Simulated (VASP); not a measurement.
# HfOs (P4/mmm) in VASP: a series of runs, part 2 of 2

VASP 6.6.1.

## Step 4: Single point, r2SCAN (strain +0.000 along x and y, -0.015 along z)

File POSCAR:

```
HfOs
1.0
    3.2390000000      0.0000000000      0.0000000000
    0.0000000000      3.2390000000      0.0000000000
    0.0000000000      0.0000000000      3.1904150000
Hf Os
1 1
Direct
    0.0000000000      0.0000000000      0.0000000000
    0.5000000000      0.5000000000      0.5000000000
```

File INCAR.step1:

```
PREC = Accurate
ENCUT = 520
ISMEAR = 0
SIGMA = 0.15
LREAL = F
LASPH = T
NELM = 60
NBANDS = 16
GGA = PE
ALGO = Normal
EDIFF = 1E-4
LWAVE = T
LCHARG = F
```

File INCAR.step2:

```
PREC = Accurate
ENCUT = 520
EDIFF = 1E-6
ISMEAR = 0
SIGMA = 0.15
LREAL = F
LASPH = T
NELM = 60
ALGO = Normal
ISIF = 2
LWAVE = F
LCHARG = T
METAGGA = R2SCAN
LMIXTAU = T
LELF = T
LVHAR = T
NBANDS = 16
ISTART = 1
```

File KPOINTS:

```
regular mesh
0
Gamma
  14 14 14
```

Potentials or basis: VASP PAW PBE potentials, release 64 (Hf_pv, Os).

The run is started by

```console
$ cat potpaw_PBE.64/Hf_pv/POTCAR potpaw_PBE.64/Os/POTCAR > POTCAR
$ cp INCAR.step1 INCAR
$ mpirun -np 1 vasp_std > vasp.out
$ cp INCAR.step2 INCAR
$ mpirun -np 1 vasp_std > vasp.out
```

OUTCAR:

```text
PREC = Accurate
   ENCUT = 520
   EDIFF = 1E-6
   ISMEAR = 0
   LREAL = F
   LASPH = T
   NELM = 60
   ISIF = 2
   METAGGA = R2SCAN
   ISTART = 1

 ion  position               nearest neighbor table
   1  0.000  0.000  0.000-   2 2.79   2 2.79   2 2.79   2 2.79   2 2.79   2 2.79   2 2.79   2 2.79

   2  0.500  0.500  0.500-   1 2.79   1 2.79   1 2.79   1 2.79   1 2.79   1 2.79   1 2.79   1 2.79

  LATTYP: Found a simple tetragonal cell.
 ALAT       =     3.2390000000
 C/A-ratio  =     0.9850000000

  Lattice vectors:

 A1 = (   3.2390000000,   0.0000000000,   0.0000000000)
 A2 = (   0.0000000000,   3.2390000000,   0.0000000000)
 A3 = (   0.0000000000,   0.0000000000,   3.1904150000)

Analysis of symmetry for initial positions (statically):
=====================================================================
 Subroutine PRICEL returns:
 Original cell was already a primitive cell.

 Routine SETGRP: Setting up the symmetry group for a
 simple tetragonal supercell.

 Subroutine GETGRP returns: Found 16 space group operations
 (whereof 16 operations were pure point group operations)
 out of a pool of 16 trial point group operations.

The static configuration has the point symmetry D_4h.

Analysis of symmetry for dynamics (positions and initial velocities):
=====================================================================
 Subroutine PRICEL returns:
 Original cell was already a primitive cell.

 Routine SETGRP: Setting up the symmetry group for a
 simple tetragonal supercell.

 Subroutine GETGRP returns: Found 16 space group operations
 (whereof 16 operations were pure point group operations)
 out of a pool of 16 trial point group operations.

The dynamic configuration has the point symmetry D_4h.

 Subroutine INISYM returns: Found 16 space group operations
 (whereof 16 operations are pure point group operations),
 and found     1 'primitive' translations

----------------------------------------------------------------------------------------
[... 113 lines left out ...]
     AMIX_MAG =   1.60;   BMIX_MAG =  1.00
  volume/ion in A,a.u.               =      16.74       112.94
  Fermi-wavevector in a.u.,A,eV,Ry     =   1.331300  2.515792 24.114422  1.772360
  Thomas-Fermi vector in A             =   2.460322
   LORBIT       =      0    0 simple, 1 ext, 2 COOP (PROOUT), +10 PAW based schemes
   METAGGA = R2SCAN    functional components
   LHFCALC =     F    Hartree Fock is set to
   AEXX    =    0.0000 exact exchange contribution
   IVDW    =     0    specifies the selected vdW correction
   LEPSILON=     F    determine dielectric tensor
   LRPA    =     F    only Hartree local field effects (RPA)
 non-spin polarized calculation
 Gauss-broadening in eV      SIGMA  =   0.15
  energy-cutoff  :      520.00
  volume of cell :       33.47
 maximum number of plane-waves:       926
   NGX = 13   NGY = 13   NGZ = 11

 number of electron      18.0000001 magnetization

 Free energy of the ion-electron system (eV)
  ---------------------------------------------------
  ext. energy  EPLUGINS =         0.00000000
  ---------------------------------------------------
  free energy    TOTEN  =       -99.81937726 eV

  energy without entropy =      -99.81735220  energy(sigma->0) =      -99.81836473

 E-fermi :   7.0973     XC(G=0): -13.9305

 val. band max:        7.0891490716   @ k =   0.3571   0.0000   0.0000
 cond. band min:       7.1252888394   @ k =   0.0714   0.0714   0.4286
 fundamental gap:      0.0361397677
 Fermi energy:         7.0972676836

 k-point     1 :       0.0000    0.0000    0.0000
  band No.  band energies     occupation
      1     -24.3615      2.00000
      2     -24.3615      2.00000
      3     -24.3449      2.00000
      4      -2.3988      2.00000
      5       1.5253      2.00000
      6       1.5712      2.00000
[... 433 lines left out ...]
      3     -24.3176      2.00000
      4       0.6548      2.00000
      5       2.4174      2.00000
      6       3.7685      2.00000
[... 8 lines left out ...]
     15      13.9305      0.00000
     16      19.1801      0.00000

 [... further k-points ...]

------------------------ aborting loop because EDIFF is reached ----------------------------------------

  FORCE on cell =-STRESS in cart. coord.  units (eV):
  Direction    XX          YY          ZZ          XY          YZ          ZX
  --------------------------------------------------------------------------------------
  -------------------------------------------------------------------------------------
  Total        0.4382692      0.4382692      1.5162839      0.0000000      0.0000000      0.0000000
  in kB       20.9788876     20.9788876     72.5808488      0.0000000      0.0000000      0.0000000
  external PRESSURE =      38.1795413 kB  Pullay stress =       0.0000000 kB

 VOLUME and BASIS-vectors are now :
 -----------------------------------------------------------------------------
  energy-cutoff  :      520.00
  volume of cell :       33.47
      direct lattice vectors                 reciprocal lattice vectors
     3.239000000  0.000000000  0.000000000     0.308737265  0.000000000  0.000000000
     0.000000000  3.239000000  0.000000000     0.000000000  0.308737265  0.000000000
     0.000000000  0.000000000  3.190415000     0.000000000  0.000000000  0.313438847

 POSITION                                       TOTAL-FORCE (eV/Angst)
 -----------------------------------------------------------------------------------
      0.00000      0.00000      0.00000         0.000000      0.000000      0.000000
      1.61950      1.61950      1.59521         0.000000      0.000000      0.000000
 -----------------------------------------------------------------------------------
    total drift:                                0.000000      0.000000     -0.000000

  FREE ENERGIE OF THE ION-ELECTRON SYSTEM (eV)
  ---------------------------------------------------
  free  energy   TOTEN  =       -99.8193772612 eV

  energy  without entropy=      -99.8173522044  energy(sigma->0) =      -99.81836473
```

Wall time 1.8 min (1 thread of Intel Xeon 6975P-C (Granite Rapids), shared host); peak memory 0.28 GiB.

Results:

```yaml
Free_energy: -99.8194 eV
Pressure: 3.8 GPa
Band_gap_on_the_k_mesh: zero (bands 9 and 10 overlap by 1.60 eV)
```

Stress tensor (GPa, compression positive):
```
2.10 0.00 0.00
0.00 2.10 0.00
0.00 0.00 7.26
```

Caveat: the cell differs from its parent crystal (strain +0.000 along x and y, -0.015 along z); the stress differs along the axes, from 2 to 7 GPa; the PAW data sets were made with another functional, which shifts forces and pressure a little; spin-orbit coupling is left out, which moves the levels of the heavy elements.

## Step 5: Single point, r2SCAN (strain -0.015 along x and y, +0.030 along z)

File POSCAR:

```
HfOs
1.0
    3.1904150000      0.0000000000      0.0000000000
    0.0000000000      3.1904150000      0.0000000000
    0.0000000000      0.0000000000      3.3361700000
Hf Os
1 1
Direct
    0.0000000000      0.0000000000      0.0000000000
    0.5000000000      0.5000000000      0.5000000000
```

File INCAR.step1:

```
SYSTEM = HfOs
  ALGO = Normal
  EDIFF = 1E-4
  ENCUT = 520
  GGA = PE
  ISMEAR = 0
  LASPH = .TRUE.
  LCHARG = .FALSE.
  LREAL = .FALSE.
  LWAVE = .TRUE.
  NBANDS = 16
  NELM = 60
  PREC = Accurate
  SIGMA = 0.15
```

File INCAR.step2:

```
SYSTEM = HfOs
  ALGO = Normal
  EDIFF = 1E-6
  ENCUT = 520
  ISIF = 2
  ISMEAR = 0
  ISTART = 1
  LASPH = .TRUE.
  LCHARG = .TRUE.
  LELF = .TRUE.
  LMIXTAU = .TRUE.
  LREAL = .FALSE.
  LVHAR = .TRUE.
  LWAVE = .FALSE.
  METAGGA = R2SCAN
  NBANDS = 16
  NELM = 60
  PREC = Accurate
  SIGMA = 0.15
```

File KPOINTS:

```
k-points
0
G
  14 14 14
  0 0 0
```

The run is started by

```console
$ cat potpaw_PBE.64/Hf_pv/POTCAR potpaw_PBE.64/Os/POTCAR > POTCAR
$ cp INCAR.step1 INCAR
$ mpirun -np 1 vasp_std > vasp.out
$ cp INCAR.step2 INCAR
$ mpirun -np 1 vasp_std > vasp.out
```

Wall time 2.2 min (1 thread of Intel Xeon 6975P-C (Granite Rapids), shared host); peak memory 0.3 GiB.

The run converged. Its results:

- Free energy: -99.7862 eV
- Pressure: 0.3 GPa
- Band gap on the k mesh: zero (bands 9 and 10 overlap by 1.68 eV)

Stress tensor (GPa, compression positive):
```
 4.97  0.00  0.00
 0.00  4.97  0.00
 0.00  0.00 -9.02
```

Levels at points of the mesh, in eV from the Fermi level:
```tsv
k point	band 7	band 8	band 9	band 10	band 11	band 12
(0.00, 0.00, 0.00)	-1.82	-1.82	-1.36	2.47	3.16	6.32
(0.50, 0.00, 0.00)	-2.20	-1.84	-0.86	-0.72	1.07	1.58
(0.50, 0.50, 0.00)	-3.87	0.97	0.97	0.99	1.33	4.12
(0.00, 0.00, 0.50)	-1.81	-1.81	-0.95	-0.59	0.69	1.83
(0.50, 0.00, 0.50)	-3.33	0.28	0.61	0.62	1.08	3.21
(0.50, 0.50, 0.50)	-2.36	-2.01	-2.01	0.62	1.07	4.66
```

Caveat: the cell differs from its parent crystal (strain -0.015 along x and y, +0.030 along z); the stress differs along the axes, from -9 to 5 GPa; the PAW data sets were made with another functional, which shifts forces and pressure a little; spin-orbit coupling is left out, which moves the levels of the heavy elements.

## Step 6: Single point, r2SCAN (strain +0.015 along x and y, -0.030 along z)

File POSCAR:

```
HfOs
1.0
    3.2875850000      0.0000000000      0.0000000000
    0.0000000000      3.2875850000      0.0000000000
    0.0000000000      0.0000000000      3.1418300000
Hf Os
1 1
Direct
    0.0000000000      0.0000000000      0.0000000000
    0.5000000000      0.5000000000      0.5000000000
```

File INCAR.step1:

```
SYSTEM = HfOs
PREC     = Accurate       ! precision mode
ENCUT    = 520            ! plane-wave cutoff, eV
ISMEAR   = 0              ! smearing method
SIGMA    = 0.15           ! smearing width, eV
LREAL    = .False.        ! projectors in reciprocal space
LASPH    = .True.         ! aspherical terms in the spheres
NELM     = 80             ! most SCF steps
NBANDS   = 16             ! bands
GGA      = PE             ! functional
ALGO     = Normal         ! electronic algorithm
EDIFF    = 1E-4           ! SCF threshold, eV
LWAVE    = .True.         ! write WAVECAR
LCHARG   = .False.        ! write CHGCAR
```

File INCAR.step2:

```
SYSTEM = HfOs
PREC     = Accurate       ! precision mode
ENCUT    = 520            ! plane-wave cutoff, eV
EDIFF    = 1E-6           ! SCF threshold, eV
ISMEAR   = 0              ! smearing method
SIGMA    = 0.15           ! smearing width, eV
LREAL    = .False.        ! projectors in reciprocal space
LASPH    = .True.         ! aspherical terms in the spheres
NELM     = 80             ! most SCF steps
ALGO     = Normal         ! electronic algorithm
ISIF     = 2              ! what is computed and relaxed
LWAVE    = .False.        ! write WAVECAR
LCHARG   = .False.        ! write CHGCAR
METAGGA  = R2SCAN         ! meta-GGA
LMIXTAU  = .True.       
NBANDS   = 16             ! bands
ISTART   = 1
```

File KPOINTS:

```
Automatic mesh
0
Gamma
  14 14 14
  0 0 0
```

Potentials or basis: VASP PAW PBE potentials, release 64 (Hf_pv, Os).

The run is started by

```console
$ cat potpaw_PBE.64/Hf_pv/POTCAR potpaw_PBE.64/Os/POTCAR > POTCAR
$ cp INCAR.step1 INCAR
$ mpirun -np 1 vasp_std > vasp.out
$ cp INCAR.step2 INCAR
$ mpirun -np 1 vasp_std > vasp.out
```

Run time: 1.8 min. Hardware: 1 thread of Intel Xeon 6975P-C (Granite Rapids), shared host; peak memory 0.29 GiB.

It converged, with:

```
Free energy            : -99.7823 eV
Pressure               : 0.3 GPa
Band gap on the k mesh : zero (bands 9 and 10 overlap by 1.53 eV)
```

Stress tensor (GPa, compression positive):
```
-4.77  0.00  0.00
 0.00 -4.77  0.00
 0.00  0.00 10.59
```

Levels at points of the mesh, in eV from the Fermi level:
```
           k point  band 6  band 7  band 8  band 9  band 10  band 11  band 12  band 13
(0.00, 0.00, 0.00)   -5.38   -1.99   -1.49   -1.49     2.45     3.20     6.35     6.35
(0.50, 0.00, 0.00)   -3.66   -2.05   -1.68   -0.88    -0.66     0.98     1.39     2.00
(0.50, 0.50, 0.00)   -3.14   -3.14    0.48    0.50     0.50     0.53     2.96     6.20
(0.00, 0.00, 0.50)   -3.55   -2.10   -2.10   -0.96    -0.61     1.20     1.20     1.91
(0.50, 0.00, 0.50)   -3.71   -3.69    0.59    0.86     0.87     1.44     3.80     6.48
(0.50, 0.50, 0.50)   -3.35   -2.24   -2.24   -1.88     0.68     1.02     4.68     6.51
```

Caveat: the cell differs from its parent crystal (strain +0.015 along x and y, -0.030 along z); the stress differs along the axes, from -5 to 11 GPa; the PAW data sets were made with another functional, which shifts forces and pressure a little; spin-orbit coupling is left out, which moves the levels of the heavy elements.

## Step 7: Summary

```tsv
cell	gap on the mesh (eV)	pressure (GPa)
a = 3.239, b = 3.239, c = 3.142 Å, 2 atoms	none	8.0
a = 3.190, b = 3.190, c = 3.239 Å, 2 atoms	none	7.9
a = 3.239, b = 3.239, c = 3.190 Å, 2 atoms	none	3.8
a = 3.190, b = 3.190, c = 3.336 Å, 2 atoms	none	0.3
a = 3.288, b = 3.288, c = 3.142 Å, 2 atoms	none	0.3
```

Alike in all rows: task single point; level r2SCAN; potentials or basis VASP PAW PBE potentials, release 64 (Hf_pv, Os); no spin polarisation; k mesh 14 × 14 × 14; cutoff (eV) 520; smearing gaussian 0.15 eV.

Caveats: the PAW data sets were made with another functional, which shifts forces and pressure a little; spin-orbit coupling is left out, which moves the levels of the heavy elements; the stress differs along the axes, from 4 to 15 GPa (at least some runs); the stress differs along the axes, from 4 to 10 GPa (at least some runs); the stress differs along the axes, from 2 to 7 GPa (at least some runs); the stress differs along the axes, from -9 to 5 GPa (at least some runs); the stress differs along the axes, from -5 to 11 GPa (at least some runs).

Total energies depend on the potentials used, so only differences within one code and one set of settings carry meaning.

The gap in the log of VASP goes by the Fermi energy; the results here count the filled bands.